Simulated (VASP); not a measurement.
# TiAu (Pmma) in VASP: single point with PBEsol

Aim: the single point of TiAu with PBEsol.

Program: VASP 6.6.1. These are calculated values, not measurements. Logs are shortened: lines on timing, memory, paths and dates and some standing lists are left out, and cuts for length are marked.

## 1. The cell of the first run

The structure is orthorhombic, space group Pmma (No. 51). The conventional cell has a = 4.615 Å, b = 2.955 Å, c = 4.948 Å, α = 90.00°, β = 90.00°, γ = 90.00°. Within 3.7 Å of Au (site symmetry mm2) lie 8 Ti at 2.83 to 2.90 Å and 4 Au at 2.89 to 2.96 Å. Within 3.7 Å of Ti (site symmetry mm2) lie 8 Au at 2.83 to 2.90 Å and 4 Ti at 2.91 to 2.96 Å.

## 2. Single point, PBEsol

INCAR reads:

```
SYSTEM = TiAu
PREC = Accurate
ENCUT = 500
EDIFF = 1E-6
ISMEAR = -1
SIGMA = 0.05
LREAL = .False.
LASPH = .True.
NELM = 120
ALGO = Normal
ISIF = 2
LWAVE = .False.
LCHARG = .False.
GGA = PS
NBANDS = 31
GGA_COMPAT = .False.
```

KPOINTS reads:

```
regular mesh
0
Gamma
  4 7 4
  0 0 0
```

POSCAR reads:

```
TiAu
1.0
    4.6150713700      0.0000000000      0.0000000000
    0.0000000000      2.9551944000      0.0000000000
    0.0000000000      0.0000000000      4.9475130000
Au Ti
2 2
Direct
    0.7500000000      0.5000000000      0.6758895200
    0.2500000000      0.5000000000      0.3241104800
    0.7500000000      0.0000000000      0.1798094900
    0.2500000000      0.0000000000      0.8201905100
```

Potentials or basis: VASP PAW PBE potentials, release 64 (Au, Ti_sv).

Started as:

```
cat potpaw_PBE.64/Au/POTCAR potpaw_PBE.64/Ti_sv/POTCAR > POTCAR
mpirun -np 1 vasp_std > vasp.out
```

OUTCAR:

```text
SYSTEM = TiAu
   PREC = Accurate
   ENCUT = 500
   EDIFF = 1E-6
   ISMEAR = -1
   LREAL = .False.
   LASPH = .True.
   NELM = 120
   ISIF = 2
   GGA = PS

 ion  position               nearest neighbor table
   1  0.750  0.500  0.676-   4 2.83   4 2.83   4 2.83   4 2.83   3 2.86   3 2.86   2 2.89   2 2.89
                             3 2.90   3 2.90
   2  0.250  0.500  0.324-   3 2.83   3 2.83   3 2.83   3 2.83   4 2.86   4 2.86   1 2.89   1 2.89
                             4 2.90   4 2.90
   3  0.750  0.000  0.180-   2 2.83   2 2.83   2 2.83   2 2.83   1 2.86   1 2.86   1 2.90   1 2.90
                             4 2.91   4 2.91
   4  0.250  0.000  0.820-   1 2.83   1 2.83   1 2.83   1 2.83   2 2.86   2 2.86   2 2.90   2 2.90
                             3 2.91   3 2.91

  LATTYP: Found a simple orthorhombic cell.
 ALAT       =     2.9551944000
 B/A-ratio  =     1.5616811435
 C/A-ratio  =     1.6741751406

  Lattice vectors:

 A1 = (   0.0000000000,  -2.9551944000,   0.0000000000)
 A2 = (   4.6150713700,   0.0000000000,   0.0000000000)
 A3 = (   0.0000000000,   0.0000000000,   4.9475130000)

Analysis of symmetry for initial positions (statically):
=====================================================================
 Subroutine PRICEL returns:
 Original cell was already a primitive cell.

 Routine SETGRP: Setting up the symmetry group for a
 simple orthorhombic supercell.

 Subroutine GETGRP returns: Found  8 space group operations
 (whereof  4 operations were pure point group operations)
 out of a pool of  8 trial point group operations.

The static configuration has the point symmetry C_2h.
 The point group associated with its full space group is D_2h.

Analysis of symmetry for dynamics (positions and initial velocities):
=====================================================================
 Subroutine PRICEL returns:
 Original cell was already a primitive cell.

 Routine SETGRP: Setting up the symmetry group for a
 simple orthorhombic supercell.

 Subroutine GETGRP returns: Found  8 space group operations
 (whereof  4 operations were pure point group operations)
 out of a pool of  8 trial point group operations.

The dynamic configuration has the point symmetry C_2h.
 The point group associated with its full space group is D_2h.

 Subroutine INISYM returns: Found  8 space group operations
 (whereof  4 operations are pure point group operations),
 and found     1 'primitive' translations

----------------------------------------------------------------------------------------

                                     Primitive cell

  volume of cell :      67.4763

  direct lattice vectors                    reciprocal lattice vectors
     4.615071370  0.000000000  0.000000000     0.216681373  0.000000000  0.000000000
     0.000000000  2.955194400  0.000000000     0.000000000  0.338387214  0.000000000
     0.000000000  0.000000000  4.947513000     0.000000000  0.000000000  0.202121753

  length of vectors
     4.615071370  2.955194400  4.947513000     0.216681373  0.338387214  0.202121753

  position of ions in fractional coordinates (direct lattice)
     0.750000000  0.500000000  0.675889520
     0.250000000  0.500000000  0.324110480
     0.750000000  0.000000000  0.179809490
     0.250000000  0.000000000  0.820190510

  ion indices of the primitive-cell ions
   primitive index   ion index
                 1           1
                 2           2
                 3           3
                 4           4

----------------------------------------------------------------------------------------

 KPOINTS: regular mesh

Automatic generation of k-mesh.
 Grid dimensions read from file:
 generate k-points for:    4    7    4

 Generating k-lattice:

  Cartesian coordinates                     Fractional coordinates (reciprocal lattice)
     0.054170343  0.000000000  0.000000000     0.250000000  0.000000000  0.000000000
     0.000000000  0.048341031  0.000000000     0.000000000  0.142857143  0.000000000
     0.000000000  0.000000000  0.050530438     0.000000000  0.000000000  0.250000000

  Length of vectors
     0.054170343  0.048341031  0.050530438

  Shift w.r.t. Gamma in fractional coordinates (k-lattice)
     0.000000000  0.000000000  0.000000000

 Subroutine IBZKPT returns following result:
 ===========================================

 Found     36 irreducible k-points:

 Following reciprocal coordinates:
            Coordinates               Weight
  0.000000  0.000000  0.000000      1.000000
  0.250000  0.000000  0.000000      2.000000
  0.500000  0.000000  0.000000      1.000000
  0.000000  0.142857  0.000000      2.000000
  0.250000  0.142857  0.000000      4.000000
  0.500000  0.142857  0.000000      2.000000
[... 16 lines left out ...]
  0.250000  0.428571  0.250000      8.000000
  0.500000  0.428571  0.250000      4.000000
 [... further k-points ...]
   k-points           NKPTS =     36   k-points in BZ     NKDIM =     36   number of bands    NBANDS=     31
   number of dos      NEDOS =    301   number of ions     NIONS =      4
   total plane-waves  NPLWV =  31104
   dimension x,y,z NGX =    36 NGY =   24 NGZ =   36
   dimension x,y,z NGXF=    72 NGYF=   48 NGZF=   72
   ions per type =               2   2
   NGX,Y,Z   is equivalent  to a cutoff of  12.97, 13.50, 12.10 a.u.
   NGXF,Y,Z  is equivalent  to a cutoff of  25.94, 27.00, 24.19 a.u.
 SYSTEM =  TiAu
   PREC   = accura    normal or accurate (medium, high low for compatibility)
   ISTART =      0    job   : 0-new  1-cont  2-samecut
   ICHARG =      2    charge: 1-file 2-atom 10-const
   ISPIN  =      1    spin polarized calculation?
   LNONCOLLINEAR =      F non collinear calculations
   LSORBIT =      F    spin-orbit coupling
   LASPH  =      T    aspherical Exc in radial PAW
   ENCUT  =  500.0 eV  36.75 Ry    6.06 a.u.   8.41  5.39  9.02*2*pi/ulx,y,z
   NELM   =    120;   NELMIN=  2; NELMDL= -5     # of ELM steps
   EDIFF  = 0.1E-05   stopping-criterion for ELM
   LREAL  =      F    real-space projection
   EDIFFG = 0.1E-04   stopping-criterion for IOM
   NSW    =      0    number of steps for IOM
   IBRION =     -1    ionic relax: 0-MD 1-quasi-New 2-CG
   NFREE  =      0    steps in history (QN), initial steepest desc. (CG)
   ISIF   =      2    stress and relaxation
   ISYM   =      2    0-nonsym 1-usesym 2-fastsym
   POTIM  = 0.5000    time-step for ionic-motion
   TEBEG  =    0.0;   TEEND  =   0.0 temperature during run
   PSTRESS=    0.0 pullay stress
   NELECT =      46.0000    total number of electrons
   NUPDOWN=      -1.0000    fix difference up-down
   EMIN   =  10.00;   EMAX   =-10.00  energy-range for DOS
   EFERMI =   0.00;   METHOD = LEGACY
   ISMEAR =    -1;   SIGMA  =   0.05  broadening in eV -4-tet -1-fermi 0-gaus
   EFERMI_NEDOS =   21; number of points for ismear=-14 and -15
   IALGO  =     38    algorithm
   IMIX   =      4    mixing-type and parameters
     AMIX     =   0.40;   BMIX     =  1.00
     AMIX_MAG =   1.60;   BMIX_MAG =  1.00
  volume/ion in A,a.u.               =      16.87       113.84
  Fermi-wavevector in a.u.,A,eV,Ry     =   1.440822  2.722759 28.245256  2.075968
  Thomas-Fermi vector in A             =   2.559523
   LORBIT       =      0    0 simple, 1 ext, 2 COOP (PROOUT), +10 PAW based schemes
   GGA     = PS    functional components
   LHFCALC =     F    Hartree Fock is set to
   AEXX    =    0.0000 exact exchange contribution
   IVDW    =     0    specifies the selected vdW correction
   LEPSILON=     F    determine dielectric tensor
   LRPA    =     F    only Hartree local field effects (RPA)
 non-spin polarized calculation
  energy-cutoff  :      500.00
  volume of cell :       67.48
 maximum number of plane-waves:      1730
 NGX is ok and might be reduce to    36
   NGX = 17   NGY = 11   NGZ = 19

 number of electron      46.0000007 magnetization

 Free energy of the ion-electron system (eV)
  ---------------------------------------------------
  ext. energy  EPLUGINS =         0.00000000
  ---------------------------------------------------
  free energy    TOTEN  =       -26.15674429 eV

  energy without entropy =      -26.09508094  energy(sigma->0) =      -26.12591262

 E-fermi :   9.2867     XC(G=0): -12.3723

 val. band max:        9.2830159667   @ k =   0.5000   0.4286   0.2500
 cond. band min:       9.2892916126   @ k =   0.0000   0.2857   0.0000
 fundamental gap:      0.0062756459
 Fermi energy:         9.2866885399

 k-point     1 :       0.0000    0.0000    0.0000
  band No.  band energies     occupation
      1     -47.6421      2.00000
      2     -47.6004      2.00000
      3     -24.0909      2.00000
      4     -24.0884      2.00000
      5     -23.9748      2.00000
      6     -23.8771      2.00000
[... 23 lines left out ...]
     30      11.7694      0.00000
     31      12.1328      0.00000

 k-point     2 :       0.2500    0.0000    0.0000
  band No.  band energies     occupation
      1     -47.6358      2.00000
      2     -47.6064      2.00000
      3     -24.0993      2.00000
      4     -24.0950      2.00000
      5     -23.9524      2.00000
      6     -23.8896      2.00000
[... 23 lines left out ...]
     30      11.6313      0.00000
     31      11.6885      0.00000

 k-point     3 :       0.5000    0.0000    0.0000
  band No.  band energies     occupation
      1     -47.6210      2.00000
      2     -47.6210      2.00000
      3     -24.1032      2.00000
      4     -24.1032      2.00000
      5     -23.9174      2.00000
      6     -23.9174      2.00000
[... 23 lines left out ...]
     30      11.5912      0.00000
     31      11.9478      0.00000

 k-point     4 :       0.0000    0.1429    0.0000
  band No.  band energies     occupation
      1     -47.6356      2.00000
      2     -47.5942      2.00000
      3     -24.0846      2.00000
      4     -24.0820      2.00000
      5     -23.9693      2.00000
      6     -23.8719      2.00000
[... 635 lines left out ...]
     30      12.8273      0.00000
     31      13.2548      0.00000

 k-point    23 :       0.2500    0.4286    0.2500
  band No.  band energies     occupation
      1     -47.6031      2.00000
      2     -47.5751      2.00000
      3     -24.0677      2.00000
      4     -24.0597      2.00000
      5     -24.0540      2.00000
      6     -24.0215      2.00000
[... 23 lines left out ...]
     30      12.7852      0.00000
     31      13.3054      0.00000

 k-point    24 :       0.5000    0.4286    0.2500
  band No.  band energies     occupation
      1     -47.5891      2.00000
      2     -47.5891      2.00000
      3     -24.0724      2.00000
      4     -24.0724      2.00000
      5     -24.0366      2.00000
      6     -24.0366      2.00000
[... 23 lines left out ...]
     30      11.7459      0.00000
     31      12.9502      0.00000

 [... further k-points ...]

------------------------ aborting loop because EDIFF is reached ----------------------------------------

  FORCE on cell =-STRESS in cart. coord.  units (eV):
  Direction    XX          YY          ZZ          XY          YZ          ZX
  --------------------------------------------------------------------------------------
  -------------------------------------------------------------------------------------
  Total       -2.2145413     -2.9071722     -2.3341640      0.0000000      0.0000000      0.0000000
  in kB      -52.5827075    -69.0287365    -55.4230647      0.0000000      0.0000000      0.0000000
  external PRESSURE =     -59.0115029 kB  Pullay stress =       0.0000000 kB

 VOLUME and BASIS-vectors are now :
 -----------------------------------------------------------------------------
  energy-cutoff  :      500.00
  volume of cell :       67.48
      direct lattice vectors                 reciprocal lattice vectors
     4.615071370  0.000000000  0.000000000     0.216681373  0.000000000  0.000000000
     0.000000000  2.955194400  0.000000000     0.000000000  0.338387214  0.000000000
     0.000000000  0.000000000  4.947513000     0.000000000  0.000000000  0.202121753

 POSITION                                       TOTAL-FORCE (eV/Angst)
 -----------------------------------------------------------------------------------
      3.46130      1.47760      3.34397         0.000000      0.000000      0.119435
      1.15377      1.47760      1.60354         0.000000     -0.000000     -0.119435
      3.46130      0.00000      0.88961         0.000000      0.000000      0.346894
      1.15377      0.00000      4.05790        -0.000000     -0.000000     -0.346894
 -----------------------------------------------------------------------------------
    total drift:                                0.000000     -0.000000      0.000000

  FREE ENERGIE OF THE ION-ELECTRON SYSTEM (eV)
  ---------------------------------------------------
  free  energy   TOTEN  =       -26.1567442947 eV

  energy  without entropy=      -26.0950809368  energy(sigma->0) =      -26.12591262
```

It took 24 s on 1 thread of Intel Xeon 6975P-C (Granite Rapids), shared host; peak memory 0.21 GiB.

Results:

| Quantity | Value |
| --- | --- |
| Free energy | -26.1567 eV |
| Pressure | -5.9 GPa |
| Largest force | 0.347 eV/Å |
| Band gap on the k mesh | zero (bands 23 and 24 overlap by 1.14 eV) |

Forces in eV/Å, atoms in the order of the input:
```
Au   0.000  0.000  0.119
Au   0.000  0.000 -0.119
Ti   0.000  0.000  0.347
Ti   0.000  0.000 -0.347
```

Stress tensor (GPa, compression positive):
```
-5.26  0.00  0.00
 0.00 -6.90  0.00
 0.00  0.00 -5.54
```

Levels at points of the mesh, in eV from the Fermi level:
```csv
k point,band 20,band 21,band 22,band 23,band 24,band 25,band 26,band 27
"(0.00, 0.00, 0.00)",-2.81,-1.24,-0.33,-0.20,0.06,0.06,1.74,1.98
"(0.50, 0.00, 0.00)",-3.75,-0.53,-0.53,0.17,0.17,0.51,0.51,1.69
"(0.00, 0.00, 0.50)",-3.86,-1.27,-0.56,-0.41,-0.21,-0.13,0.97,1.53
"(0.50, 0.00, 0.50)",-3.66,-2.67,-2.67,-0.55,-0.55,0.66,0.66,1.27
```

Caveat: the cell stands under tension; the PAW data sets were made with another functional, which shifts forces and pressure a little; spin-orbit coupling is left out, which moves the levels of the heavy elements.
